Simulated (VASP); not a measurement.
# Ca2AsI (R-3m) in VASP: a series of runs, part 2 of 2

VASP 6.6.1.

### Step 3. Single point, r2SCAN

File POSCAR:

```
Ca2AsI
1.0
    2.0993793239      1.2120772178      6.9846179347
   -2.0993793239      1.2120772178      6.9846179347
    0.0000000000     -2.4241544356      6.9846179347
Ca As I
2 1 1
Direct
    0.2343222021      0.2343222021      0.2343222021
    0.7656777979      0.7656777979      0.7656777979
    0.5000000000      0.5000000000      0.5000000000
    0.0000000000      0.0000000000      0.0000000000
```

File INCAR.step1:

```
SYSTEM = Ca2AsI
ALGO = Normal
EDIFF = 1E-5
ENCUT = 550
GGA = PE
GGA_COMPAT = .FALSE.
ISMEAR = 0
LASPH = .TRUE.
LCHARG = .FALSE.
LREAL = .FALSE.
LWAVE = .TRUE.
NBANDS = 24
NELM = 120
PREC = Accurate
SIGMA = 0.01
```

File INCAR.step2:

```
SYSTEM = Ca2AsI
ALGO = Normal
EDIFF = 1E-6
ENCUT = 550
GGA_COMPAT = .FALSE.
ISIF = 2
ISMEAR = 0
ISTART = 1
LASPH = .TRUE.
LCHARG = .FALSE.
LMIXTAU = .TRUE.
LREAL = .FALSE.
LWAVE = .FALSE.
METAGGA = R2SCAN
NBANDS = 24
NELM = 120
PREC = Accurate
SIGMA = 0.01
```

File KPOINTS:

```
k-points
0
G
  6 6 6
  0 0 0
```

Potentials or basis: VASP PAW PBE potentials, release 64 (Ca_sv, As, I).

Run with:

```
> cat potpaw_PBE.64/Ca_sv/POTCAR potpaw_PBE.64/As/POTCAR potpaw_PBE.64/I/POTCAR > POTCAR
> cp INCAR.step1 INCAR
> mpirun -np 1 vasp_std > vasp.out
> cp INCAR.step2 INCAR
> mpirun -np 1 vasp_std > vasp.out
```

OUTCAR:

```text
SYSTEM = Ca2AsI
   EDIFF = 1E-6
   ENCUT = 550
   ISIF = 2
   ISMEAR = 0
   ISTART = 1
   LASPH = .TRUE.
   LREAL = .FALSE.
   METAGGA = R2SCAN
   NELM = 120
   PREC = Accurate

 ion  position               nearest neighbor table
   1  0.234  0.234  0.234-   3 2.81   3 2.81   3 2.81   4 3.19   4 3.19   4 3.19
   2  0.766  0.766  0.766-   3 2.81   3 2.81   3 2.81   4 3.19   4 3.19   4 3.19
   3  0.500  0.500  0.500-   1 2.81   1 2.81   2 2.81   2 2.81   1 2.81   2 2.81
   4  0.000  0.000  0.000-   2 3.19   2 3.19   1 3.19   1 3.19   2 3.19   1 3.19

  LATTYP: Found a trigonal (rhomboedric) cell.
 ALAT       =     7.3933356762
 COS(alpha) =     0.8387383951

  Lattice vectors:

 A1 = (   2.0993793239,   1.2120772178,   6.9846179347)
 A2 = (  -2.0993793239,   1.2120772178,   6.9846179347)
 A3 = (   0.0000000000,  -2.4241544356,   6.9846179347)

Analysis of symmetry for initial positions (statically):
=====================================================================
 Subroutine PRICEL returns:
 Original cell was already a primitive cell.

 Routine SETGRP: Setting up the symmetry group for a
 trigonal (rhombohedral) supercell.

 Subroutine GETGRP returns: Found 12 space group operations
 (whereof 12 operations were pure point group operations)
 out of a pool of 12 trial point group operations.

The static configuration has the point symmetry D_3d.

Analysis of symmetry for dynamics (positions and initial velocities):
=====================================================================
 Subroutine PRICEL returns:
 Original cell was already a primitive cell.

 Routine SETGRP: Setting up the symmetry group for a
 trigonal (rhombohedral) supercell.

 Subroutine GETGRP returns: Found 12 space group operations
 (whereof 12 operations were pure point group operations)
[... 122 lines left out ...]
   EFERMI_NEDOS =   21; number of points for ismear=-14 and -15
   IALGO  =     38    algorithm
   IMIX   =      4    mixing-type and parameters
     AMIX     =   0.40;   BMIX     =  1.00
     AMIX_MAG =   1.60;   BMIX_MAG =  1.00
  volume/ion in A,a.u.               =      26.66       179.91
  Fermi-wavevector in a.u.,A,eV,Ry     =   1.096023  2.071184 16.344231  1.201267
  Thomas-Fermi vector in A             =   2.232358
   LORBIT       =      0    0 simple, 1 ext, 2 COOP (PROOUT), +10 PAW based schemes
   METAGGA = R2SCAN    functional components
   LHFCALC =     F    Hartree Fock is set to
   AEXX    =    0.0000 exact exchange contribution
   IVDW    =     0    specifies the selected vdW correction
   LEPSILON=     F    determine dielectric tensor
   LRPA    =     F    only Hartree local field effects (RPA)
 non-spin polarized calculation
 Gauss-broadening in eV      SIGMA  =   0.01
  energy-cutoff  :      550.00
  volume of cell :      106.64
 maximum number of plane-waves:      3138
 NGX is ok and might be reduce to    60
   NGX = 29   NGY = 29   NGZ = 29

 number of electron      31.9999999 magnetization

 Free energy of the ion-electron system (eV)
  ---------------------------------------------------
  ext. energy  EPLUGINS =         0.00000000
  ---------------------------------------------------
  free energy    TOTEN  =       -59.54332681 eV

  energy without entropy =      -59.54332681  energy(sigma->0) =      -59.54332681

 E-fermi :   4.4544     XC(G=0):  -9.7327

 val. band max:        4.3550494254   @ k =   0.0000   0.0000   0.0000
 cond. band min:       5.7323762787   @ k =   0.5000   0.5000  -0.0000
 fundamental gap:      1.3773268533
 Fermi energy:         4.4543649960

 k-point     1 :       0.0000    0.0000    0.0000
  band No.  band energies     occupation
      1     -37.4285      2.00000
      2     -37.4132      2.00000
      3     -17.7589      2.00000
      4     -17.6016      2.00000
      5     -17.5736      2.00000
      6     -17.5736      2.00000
[... 637 lines left out ...]
     23       9.9872      0.00000
     24      10.1556      0.00000

 [... further k-points ...]

------------------------ aborting loop because EDIFF is reached ----------------------------------------

  FORCE on cell =-STRESS in cart. coord.  units (eV):
  Direction    XX          YY          ZZ          XY          YZ          ZX
  --------------------------------------------------------------------------------------
  -------------------------------------------------------------------------------------
  Total        4.8594607      4.8594607      4.8215971      0.0000000     -0.0000000      0.0000000
  in kB       73.0102008     73.0102008     72.4413254      0.0000000     -0.0000000      0.0000000
  external PRESSURE =      72.8205757 kB  Pullay stress =       0.0000000 kB

 VOLUME and BASIS-vectors are now :
 -----------------------------------------------------------------------------
  energy-cutoff  :      550.00
  volume of cell :      106.64
      direct lattice vectors                 reciprocal lattice vectors
     2.099379324  1.212077218  6.984617935     0.238165630  0.137504991  0.047723918
    -2.099379324  1.212077218  6.984617935    -0.238165630  0.137504991  0.047723918
     0.000000000 -2.424154436  6.984617935     0.000000000 -0.275009982  0.047723918

 POSITION                                       TOTAL-FORCE (eV/Angst)
 -----------------------------------------------------------------------------------
      0.00000      0.00000      4.90995        -0.000000      0.000000      0.035297
      0.00000      0.00000     16.04390        -0.000000     -0.000000     -0.035297
      0.00000      0.00000     10.47693         0.000000     -0.000000      0.000000
      0.00000      0.00000      0.00000        -0.000000      0.000000      0.000000
 -----------------------------------------------------------------------------------
    total drift:                               -0.000000     -0.000000      0.000000

  FREE ENERGIE OF THE ION-ELECTRON SYSTEM (eV)
  ---------------------------------------------------
  free  energy   TOTEN  =       -59.5433268115 eV

  energy  without entropy=      -59.5433268115  energy(sigma->0) =      -59.54332681
```

OSZICAR.step1:

```text
N       E                     dE             d eps       ncg     rms          rms(c)
DAV:   1     0.261580305178E+03    0.26158E+03   -0.15106E+04  1536   0.126E+03
DAV:   2     0.145534797589E+01   -0.26012E+03   -0.24993E+03  1744   0.340E+02
DAV:   3    -0.154848361336E+02   -0.16940E+02   -0.16556E+02  2600   0.708E+01
DAV:   4    -0.166673205351E+02   -0.11825E+01   -0.11784E+01  2504   0.155E+01
DAV:   5    -0.167065664374E+02   -0.39246E-01   -0.39244E-01  2208   0.214E+00    0.616E+00
DAV:   6    -0.156076992963E+02    0.10989E+01   -0.14201E+00  1912   0.674E+00    0.372E+00
DAV:   7    -0.153206848771E+02    0.28701E+00   -0.19470E+00  1904   0.614E+00    0.123E+00
DAV:   8    -0.153130295955E+02    0.76553E-02   -0.28424E-01  2000   0.267E+00    0.616E-01
DAV:   9    -0.153102282219E+02    0.28014E-02   -0.57350E-02  2128   0.119E+00    0.352E-01
DAV:  10    -0.153087266985E+02    0.15015E-02   -0.11365E-02  1976   0.572E-01    0.127E-01
DAV:  11    -0.153088910068E+02   -0.16431E-03   -0.21167E-03  2400   0.208E-01    0.883E-02
DAV:  12    -0.153088241010E+02    0.66906E-04   -0.20799E-04  2112   0.638E-02    0.539E-02
DAV:  13    -0.153088170496E+02    0.70515E-05   -0.18344E-04  2072   0.652E-02    0.118E-02
DAV:  14    -0.153088182707E+02   -0.12211E-05   -0.88757E-06  1584   0.173E-02
   1 F= -.15308818E+02 E0= -.15308818E+02  d E =-.930059E-14
```

It took 8.8 min on 1 thread of Intel Xeon 6975P-C (Granite Rapids), shared host; peak memory 0.59 GiB.

Results:

* Free energy: -59.5433 eV
* Pressure: 7.3 GPa
* Largest force: 0.035 eV/Å
* Band gap on the k mesh: 1.38 eV (least direct gap 1.76 eV)

Forces in eV/Å, atoms in the order of the input:
```
Ca   0.000  0.000  0.035
Ca   0.000  0.000 -0.035
As   0.000  0.000  0.000
I    0.000  0.000  0.000
```

Caveat: the cell stands under pressure; the PAW data sets were made with another functional, which shifts forces and pressure a little; spin-orbit coupling is left out, which moves the levels of the heavy elements.

### Step 4. Single point, r2SCAN

This run uses another cell than the first one, of 28.14 Å³/atom.

File POSCAR:

```
Ca2AsI
1.0
    2.1323263826      1.2310992110      7.1474057826
   -2.1323263826      1.2310992110      7.1474057826
    0.0000000000     -2.4621984220      7.1474057826
Ca As I
2 1 1
Direct
    0.2332335302      0.2332335302      0.2332335302
    0.7667664698      0.7667664698      0.7667664698
    0.5000000000      0.5000000000      0.5000000000
    0.0000000000      0.0000000000      0.0000000000
```

File INCAR.step1:

```
PREC = Accurate
ENCUT = 550
ISMEAR = 0
SIGMA = 0.01
LREAL = False
LASPH = True
NELM = 120
NBANDS = 24
GGA = PE
ALGO = Normal
EDIFF = 1E-5
LWAVE = True
LCHARG = False
GGA_COMPAT = False
```

File INCAR.step2:

```
PREC = Accurate
ENCUT = 550
EDIFF = 1E-6
ISMEAR = 0
SIGMA = 0.01
LREAL = False
LASPH = True
NELM = 120
ALGO = Normal
ISIF = 2
LWAVE = False
LCHARG = False
METAGGA = R2SCAN
LMIXTAU = True
NBANDS = 24
ISTART = 1
GGA_COMPAT = False
```

File KPOINTS:

```
regular mesh
0
Gamma
  6 6 6
```

Run with:

```
> cat potpaw_PBE.64/Ca_sv/POTCAR potpaw_PBE.64/As/POTCAR potpaw_PBE.64/I/POTCAR > POTCAR
> cp INCAR.step1 INCAR
> mpirun -np 1 vasp_std > vasp.out
> cp INCAR.step2 INCAR
> mpirun -np 1 vasp_std > vasp.out
```

It took 8.7 min on 1 thread of Intel Xeon 6975P-C (Granite Rapids), shared host; peak memory 0.6 GiB.

It converged, with:

```yaml
Free_energy: -59.7540 eV
Pressure: 4.2 GPa
Largest_force: 0.034 eV/Å
Band_gap_on_the_k_mesh: 1.57 eV (least direct gap 1.92 eV)
```

Forces in eV/Å, atoms in the order of the input:
```
Ca   0.000  0.000  0.034
Ca   0.000  0.000 -0.034
As   0.000  0.000  0.000
I    0.000  0.000  0.000
```

Levels at points of the mesh, in eV from the valence-band top:
| k point | band 14 | band 15 | band 16 | band 17 | band 18 | band 19 |
| --- | --- | --- | --- | --- | --- | --- |
| (0.00, 0.00, 0.00) | -0.56 | 0.00 | 0.00 | 2.97 | 3.28 | 3.28 |
| (0.50, 0.00, 0.00) | -2.19 | -0.94 | -0.36 | 2.51 | 3.18 | 4.31 |
| (0.50, 0.50, 0.00) | -1.71 | -0.55 | -0.35 | 1.57 | 3.33 | 3.60 |
| (0.50, 0.50, 0.50) | -1.73 | -0.22 | -0.22 | 2.81 | 3.71 | 3.71 |

Caveat: the cell stands under pressure; the PAW data sets were made with another functional, which shifts forces and pressure a little; spin-orbit coupling is left out, which moves the levels of the heavy elements. A k mesh can miss the band edges.

### Step 5. Single point, r2SCAN

This run uses another cell than the first one, of 29.40 Å³/atom.

File POSCAR:

```
Ca2AsI
1.0
    2.1588296222      1.2464008635      7.2848684356
   -2.1588296222      1.2464008635      7.2848684356
    0.0000000000     -2.4928017271      7.2848684356
Ca As I
2 1 1
Direct
    0.2323170647      0.2323170647      0.2323170647
    0.7676829353      0.7676829353      0.7676829353
    0.5000000000      0.5000000000      0.5000000000
    0.0000000000      0.0000000000      0.0000000000
```

INCAR.step1 is that of step 4.

INCAR.step2 is that of step 4.

KPOINTS is that of step 4.

Run with:

```
> cat potpaw_PBE.64/Ca_sv/POTCAR potpaw_PBE.64/As/POTCAR potpaw_PBE.64/I/POTCAR > POTCAR
> cp INCAR.step1 INCAR
> mpirun -np 1 vasp_std > vasp.out
> cp INCAR.step2 INCAR
> mpirun -np 1 vasp_std > vasp.out
```

Run time: 9 min. Hardware: 1 thread of Intel Xeon 6975P-C (Granite Rapids), shared host; peak memory 0.59 GiB.

Results (log left out):

```yaml
Free_energy: -59.8536 eV
Pressure: 2.2 GPa
Largest_force: 0.032 eV/Å
Band_gap_on_the_k_mesh: 1.71 eV (least direct gap 2.04 eV)
```

Forces on the atoms (eV/Å):
```
Ca   0.000  0.000  0.032
Ca   0.000  0.000 -0.032
As   0.000  0.000  0.000
I    0.000  0.000  0.000
```

Levels at points of the mesh, in eV from the valence-band top:
```tsv
k point	band 12	band 13	band 14	band 15	band 16	band 17	band 18	band 19	band 20	band 21
(0.00, 0.00, 0.00)	-2.83	-2.83	-0.57	0.00	0.00	2.92	3.34	3.34	3.50	4.02
(0.50, 0.00, 0.00)	-3.92	-3.30	-2.12	-0.85	-0.34	2.53	3.27	4.21	4.81	5.07
(0.50, 0.50, 0.00)	-4.03	-3.30	-1.68	-0.50	-0.33	1.71	3.28	3.54	4.48	5.14
(0.50, 0.50, 0.50)	-2.79	-2.79	-1.66	-0.18	-0.18	2.87	3.71	3.71	3.95	4.39
```

Caveat: the PAW data sets were made with another functional, which shifts forces and pressure a little; spin-orbit coupling is left out, which moves the levels of the heavy elements.

### Step 6. Summary

| cell | gap on the mesh (eV) | pressure (GPa) | largest force (eV/Å) |
| --- | --- | --- | --- |
| a = 7.393 Å, angles 33.0°, 4 atoms, atomic positions A | 1.38 | 7.3 | 0.04 |
| a = 7.560 Å, angles 32.8°, 4 atoms, atomic positions B | 1.57 | 4.2 | 0.03 |
| a = 7.700 Å, angles 32.6°, 4 atoms, atomic positions C | 1.71 | 2.2 | 0.03 |

Alike in all rows: task single point; level r2SCAN; potentials or basis VASP PAW PBE potentials, release 64 (Ca_sv, As, I); no spin polarisation; k mesh 6 × 6 × 6; cutoff (eV) 550; smearing gaussian 0.01 eV.

Caveats: the PAW data sets were made with another functional, which shifts forces and pressure a little; spin-orbit coupling is left out, which moves the levels of the heavy elements; the cell stands under pressure (at least some runs).

Total energies depend on the potentials used, so only differences within one code and one set of settings carry meaning.
